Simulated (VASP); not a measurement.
# Fe3Ge (Pm-3m) in VASP: single point with PBEsol

Aim: the single point of Fe3Ge with PBEsol.

Program: VASP 6.6.1. These are calculated values, not measurements. Logs are shortened: lines on timing, memory, paths and dates and some standing lists are left out, and cuts for length are marked.

### 1 Starting point

Symmetry: Pm-3m, No. 221, cubic system. The conventional cell has a = 3.661 Å, b = 3.661 Å, c = 3.661 Å, α = 90.00°, β = 90.00°, γ = 90.00°. Around Fe (site symmetry 4/mmm) lie 8 Fe at 2.59 Å and 4 Ge at 2.59 Å. Around Ge (site symmetry m-3m) lie 12 Fe at 2.59 Å.

The cell comes from a database or a generator and needn't be the stable form of this composition.

### 2 Single point, PBEsol, collinear spin, typed start

File INCAR:

```
SYSTEM = Fe3Ge
PREC = Accurate
ENCUT = 520
EDIFF = 1E-7
ISMEAR = -1
SIGMA = 0.1
LREAL = .FALSE.
LASPH = .TRUE.
NELM = 150
ALGO = Normal
ISIF = 2
LWAVE = .FALSE.
LCHARG = .FALSE.
ISPIN = 2
MAGMOM = 2.2 2.2 2.2 0
LORBIT = 11
LMAXMIX = 4
GGA = PS
NBANDS = 31
NELECT = 38.3
```

File KPOINTS:

```
Automatic mesh
0
G
  10 10 10
  0 0 0
```

File POSCAR:

```
Fe3Ge
1.0
    3.6605005200      0.0000000000      0.0000000000
    0.0000000000      3.6605005200      0.0000000000
    0.0000000000      0.0000000000      3.6605005200
Fe Ge
3 1
Direct
    0.0000000000      0.5000000000      0.5000000000
    0.5000000000      0.5000000000      0.0000000000
    0.5000000000      0.0000000000      0.5000000000
    0.0000000000      0.0000000000      0.0000000000
```

Potentials or basis: VASP PAW PBE potentials, release 64 (Fe, Ge_d).

The run is started by

```sh
cat potpaw_PBE.64/Fe/POTCAR potpaw_PBE.64/Ge_d/POTCAR > POTCAR
mpirun -np 1 vasp_std > vasp.out
```

OUTCAR:

```text
SYSTEM = Fe3Ge
   PREC = Accurate
   ENCUT = 520
   EDIFF = 1E-7
   ISMEAR = -1
   LREAL = .FALSE.
   LASPH = .TRUE.
   NELM = 150
   ISIF = 2
   ISPIN = 2
   LORBIT = 11
   GGA = PS
   NELECT = 38.3

 ion  position               nearest neighbor table
   1  0.000  0.500  0.500-   2 2.59   3 2.59   4 2.59   2 2.59   4 2.59   3 2.59   4 2.59   4 2.59
                             2 2.59   3 2.59   2 2.59   3 2.59
   2  0.500  0.500  0.000-   1 2.59   3 2.59   4 2.59   1 2.59   3 2.59   3 2.59   4 2.59   3 2.59
                             1 2.59   4 2.59   1 2.59   4 2.59
   3  0.500  0.000  0.500-   1 2.59   2 2.59   4 2.59   2 2.59   4 2.59   1 2.59   2 2.59   2 2.59
                             1 2.59   4 2.59   4 2.59   1 2.59
   4  0.000  0.000  0.000-   1 2.59   2 2.59   3 2.59   1 2.59   3 2.59   1 2.59   2 2.59   1 2.59
                             2 2.59   3 2.59   3 2.59   2 2.59

  LATTYP: Found a simple cubic cell.
 ALAT       =     3.6605005200

  Lattice vectors:

 A1 = (   3.6605005200,   0.0000000000,   0.0000000000)
 A2 = (   0.0000000000,   3.6605005200,   0.0000000000)
 A3 = (   0.0000000000,   0.0000000000,   3.6605005200)

Analysis of symmetry for initial positions (statically):
=====================================================================
 Subroutine PRICEL returns:
 Original cell was already a primitive cell.

 Routine SETGRP: Setting up the symmetry group for a
 simple cubic supercell.

 Subroutine GETGRP returns: Found 48 space group operations
 (whereof 48 operations were pure point group operations)
 out of a pool of 48 trial point group operations.

The static configuration has the point symmetry O_h .

Analysis of symmetry for dynamics (positions and initial velocities):
=====================================================================
 Subroutine PRICEL returns:
 Original cell was already a primitive cell.

 Routine SETGRP: Setting up the symmetry group for a
 simple cubic supercell.

 Subroutine GETGRP returns: Found 48 space group operations
 (whereof 48 operations were pure point group operations)
 out of a pool of 48 trial point group operations.

The dynamic configuration has the point symmetry O_h .

Analysis of structural, dynamic, and magnetic symmetry:
=====================================================================
 Subroutine PRICEL returns:
 Original cell was already a primitive cell.

 Routine SETGRP: Setting up the symmetry group for a
 simple cubic supercell.

 Subroutine GETGRP returns: Found 48 space group operations
 (whereof 48 operations were pure point group operations)
 out of a pool of 48 trial point group operations.

The overall configuration has the point symmetry O_h .

 Subroutine INISYM returns: Found 48 space group operations
 (whereof 48 operations are pure point group operations),
 and found     1 'primitive' translations

----------------------------------------------------------------------------------------

                                     Primitive cell

  volume of cell :      49.0480

  direct lattice vectors                    reciprocal lattice vectors
     3.660500520  0.000000000  0.000000000     0.273186684  0.000000000  0.000000000
     0.000000000  3.660500520  0.000000000     0.000000000  0.273186684  0.000000000
     0.000000000  0.000000000  3.660500520     0.000000000  0.000000000  0.273186684

  length of vectors
     3.660500520  3.660500520  3.660500520     0.273186684  0.273186684  0.273186684

  position of ions in fractional coordinates (direct lattice)
     0.000000000  0.500000000  0.500000000
     0.500000000  0.500000000  0.000000000
     0.500000000  0.000000000  0.500000000
     0.000000000  0.000000000  0.000000000

  ion indices of the primitive-cell ions
   primitive index   ion index
                 1           1
                 2           2
                 3           3
                 4           4

----------------------------------------------------------------------------------------

 KPOINTS: Automatic mesh

Automatic generation of k-mesh.
 Grid dimensions read from file:
 generate k-points for:   10   10   10

 Generating k-lattice:

  Cartesian coordinates                     Fractional coordinates (reciprocal lattice)
     0.027318668  0.000000000  0.000000000     0.100000000  0.000000000  0.000000000
     0.000000000  0.027318668  0.000000000     0.000000000  0.100000000  0.000000000
     0.000000000  0.000000000  0.027318668     0.000000000  0.000000000  0.100000000

  Length of vectors
     0.027318668  0.027318668  0.027318668

  Shift w.r.t. Gamma in fractional coordinates (k-lattice)
     0.000000000  0.000000000  0.000000000

 Subroutine IBZKPT returns following result:
 ===========================================

 Found     56 irreducible k-points:

 Following reciprocal coordinates:
            Coordinates               Weight
  0.000000  0.000000  0.000000      1.000000
  0.100000  0.000000  0.000000      6.000000
  0.200000  0.000000  0.000000      6.000000
  0.300000  0.000000  0.000000      6.000000
  0.400000  0.000000  0.000000      6.000000
  0.500000  0.000000  0.000000      3.000000
[... 16 lines left out ...]
  0.200000  0.100000  0.100000     24.000000
  0.300000  0.100000  0.100000     24.000000
 [... further k-points ...]
   k-points           NKPTS =     56   k-points in BZ     NKDIM =     56   number of bands    NBANDS=     31
   number of dos      NEDOS =    301   number of ions     NIONS =      4
   total plane-waves  NPLWV =  21952
   dimension x,y,z NGX =    28 NGY =   28 NGZ =   28
   dimension x,y,z NGXF=    56 NGYF=   56 NGZF=   56
   ions per type =               3   1
   NGX,Y,Z   is equivalent  to a cutoff of  12.72, 12.72, 12.72 a.u.
   NGXF,Y,Z  is equivalent  to a cutoff of  25.43, 25.43, 25.43 a.u.
 SYSTEM =  Fe3Ge
   PREC   = accura    normal or accurate (medium, high low for compatibility)
   ISTART =      0    job   : 0-new  1-cont  2-samecut
   ICHARG =      2    charge: 1-file 2-atom 10-const
   ISPIN  =      2    spin polarized calculation?
   LNONCOLLINEAR =      F non collinear calculations
   LSORBIT =      F    spin-orbit coupling
   LASPH  =      T    aspherical Exc in radial PAW
   ENCUT  =  520.0 eV  38.22 Ry    6.18 a.u.   6.81  6.81  6.81*2*pi/ulx,y,z
   NELM   =    150;   NELMIN=  2; NELMDL= -5     # of ELM steps
   EDIFF  = 0.1E-06   stopping-criterion for ELM
   LREAL  =      F    real-space projection
   EDIFFG = 0.1E-05   stopping-criterion for IOM
   NSW    =      0    number of steps for IOM
   IBRION =     -1    ionic relax: 0-MD 1-quasi-New 2-CG
   NFREE  =      0    steps in history (QN), initial steepest desc. (CG)
   ISIF   =      2    stress and relaxation
   ISYM   =      2    0-nonsym 1-usesym 2-fastsym
   POTIM  = 0.5000    time-step for ionic-motion
   TEBEG  =    0.0;   TEEND  =   0.0 temperature during run
   PSTRESS=    0.0 pullay stress
   NELECT =      38.3000    total number of electrons
   NUPDOWN=      -1.0000    fix difference up-down
   EMIN   =  10.00;   EMAX   =-10.00  energy-range for DOS
   EFERMI =   0.00;   METHOD = LEGACY
   ISMEAR =    -1;   SIGMA  =   0.10  broadening in eV -4-tet -1-fermi 0-gaus
   EFERMI_NEDOS =   21; number of points for ismear=-14 and -15
   IALGO  =     38    algorithm
   IMIX   =      4    mixing-type and parameters
     AMIX     =   0.40;   BMIX     =  1.00
     AMIX_MAG =   1.60;   BMIX_MAG =  1.00
  volume/ion in A,a.u.               =      12.26        82.75
  Fermi-wavevector in a.u.,A,eV,Ry     =   1.507535  2.848827 30.921423  2.272661
  Thomas-Fermi vector in A             =   2.618108
   LORBIT       =     11    0 simple, 1 ext, 2 COOP (PROOUT), +10 PAW based schemes
   GGA     = PS    functional components
   LHFCALC =     F    Hartree Fock is set to
   AEXX    =    0.0000 exact exchange contribution
   IVDW    =     0    specifies the selected vdW correction
   LEPSILON=     F    determine dielectric tensor
   LRPA    =     F    only Hartree local field effects (RPA)
 spin polarized calculation
  energy-cutoff  :      520.00
  volume of cell :       49.05
 maximum number of plane-waves:      1357
 NGX is ok and might be reduce to    28
   NGX = 13   NGY = 13   NGZ = 13

 number of electron      38.3000022 magnetization       6.2106632

 Free energy of the ion-electron system (eV)
  ---------------------------------------------------
  ext. energy  EPLUGINS =         0.00000000
  ---------------------------------------------------
  free energy    TOTEN  =       -30.00983244 eV

  energy without entropy =      -29.87558624  energy(sigma->0) =      -29.94270934

 E-fermi :   7.2914     XC(G=0): -13.1414

 val. band max:        7.2693061950   @ k =   0.4000   0.3000   0.0000
 cond. band min:       7.2936752399   @ k =   0.4000   0.3000   0.1000
 fundamental gap:      0.0243690449
 Fermi energy:         7.2913791426

 spin component 1

 k-point     1 :       0.0000    0.0000    0.0000
  band No.  band energies     occupation
      1     -17.6087      1.00000
      2     -17.6087      1.00000
      3     -17.6024      1.00000
      4     -17.6024      1.00000
      5     -17.6024      1.00000
      6      -5.0693      1.00000
[... 805 lines left out ...]
     30      17.4458      0.00000
     31      18.3260      0.00000

 [... further k-points ...]

 spin component 2

 k-point     1 :       0.0000    0.0000    0.0000
  band No.  band energies     occupation
      1     -17.6318      1.00000
      2     -17.6318      1.00000
      3     -17.6234      1.00000
      4     -17.6234      1.00000
      5     -17.6234      1.00000
      6      -5.0122      1.00000
[... 805 lines left out ...]
     30      18.0070      0.00000
     31      18.9445      0.00000

 [... further k-points ...]
[... 5 lines left out ...]
  --------------------------------------------------------------------------------------
  -------------------------------------------------------------------------------------
  Total       -0.3291491     -0.3291491     -0.3291491      0.0000000     -0.0000000     -0.0000000
  in kB      -10.7518165    -10.7518165    -10.7518165      0.0000000     -0.0000000     -0.0000000
  external PRESSURE =     -10.7518165 kB  Pullay stress =       0.0000000 kB

 VOLUME and BASIS-vectors are now :
 -----------------------------------------------------------------------------
  energy-cutoff  :      520.00
  volume of cell :       49.05
      direct lattice vectors                 reciprocal lattice vectors
     3.660500520  0.000000000  0.000000000     0.273186684  0.000000000  0.000000000
     0.000000000  3.660500520  0.000000000     0.000000000  0.273186684  0.000000000
     0.000000000  0.000000000  3.660500520     0.000000000  0.000000000  0.273186684

 POSITION                                       TOTAL-FORCE (eV/Angst)
 -----------------------------------------------------------------------------------
      0.00000      1.83025      1.83025         0.000000      0.000000      0.000000
      1.83025      1.83025      0.00000         0.000000      0.000000      0.000000
      1.83025      0.00000      1.83025         0.000000      0.000000      0.000000
      0.00000      0.00000      0.00000         0.000000      0.000000      0.000000
 -----------------------------------------------------------------------------------
    total drift:                                0.000000      0.000000      0.000000

  FREE ENERGIE OF THE ION-ELECTRON SYSTEM (eV)
  ---------------------------------------------------
  free  energy   TOTEN  =       -30.0098324368 eV

  energy  without entropy=      -29.8755862432  energy(sigma->0) =      -29.94270934

 total charge

# of ion       s       p       d       tot
------------------------------------------
    1        0.434   0.512   6.330   7.276
    2        0.434   0.512   6.330   7.276
    3        0.434   0.512   6.330   7.276
    4        1.086   1.307  10.113  12.506
--------------------------------------------------
tot          2.388   2.844  29.102  34.334

 magnetization (x)

# of ion       s       p       d       tot
------------------------------------------
    1       -0.000  -0.007   2.115   2.108
    2       -0.000  -0.007   2.115   2.108
    3       -0.000  -0.007   2.115   2.108
    4        0.001  -0.135   0.006  -0.128
--------------------------------------------------
tot          0.001  -0.157   6.351   6.195
```

It took 85 s on 1 thread of AMD EPYC 9R45 (Zen 5), shared host; peak memory 0.23 GiB.

What came out:

| Item | Value |
| --- | --- |
| Free energy | -30.0098 eV |
| Band gap on the k mesh | none (metal or under the smearing width) |
| Net moment | 6.21 μB per cell |
| Site moments | Fe +2.11; Ge -0.13 μB |
| Valence electrons inside the program's atomic spheres | Fe 7.28; Ge 12.51 |

Levels at points of the mesh, in eV from the Fermi level:
Spin up:
```
           k point  band 18  band 19  band 20  band 21  band 22  band 23  band 24  band 25  band 26  band 27
(0.00, 0.00, 0.00)    -1.39    -1.37    -1.37    -0.67    -0.32    -0.32    -0.32     2.86     6.46     6.46
(0.50, 0.00, 0.00)    -1.83    -1.83    -1.71    -1.23    -0.31     2.92     2.92     3.61     5.22     5.22
(0.50, 0.50, 0.00)    -2.00    -1.85    -1.77    -1.61    -1.37     0.25     0.25     4.82     5.34     7.93
(0.50, 0.50, 0.50)    -2.19    -1.84    -1.84    -0.82    -0.57    -0.57    -0.57    -0.14     3.99     3.99
```
Spin down:
```tsv
k point	band 13	band 14	band 15	band 16	band 17	band 18	band 19	band 20
(0.00, 0.00, 0.00)	-1.33	-1.33	-1.33	0.10	0.10	0.10	1.22	1.22
(0.50, 0.00, 0.00)	-1.12	-1.12	-0.70	-0.43	0.10	0.10	0.27	0.32
(0.50, 0.50, 0.00)	-1.65	-0.96	-0.96	-0.14	0.10	0.10	0.11	0.49
(0.50, 0.50, 0.50)	-0.96	-0.96	-0.96	-0.60	0.23	0.23	0.23	0.53
```

Caveat: the cell carries a net charge on a neutralising background, which shifts energy and pressure; the cell is charged against a uniform background, so pressure and absolute levels hang on convention; the PAW data sets were made with another functional, which shifts forces and pressure a little.
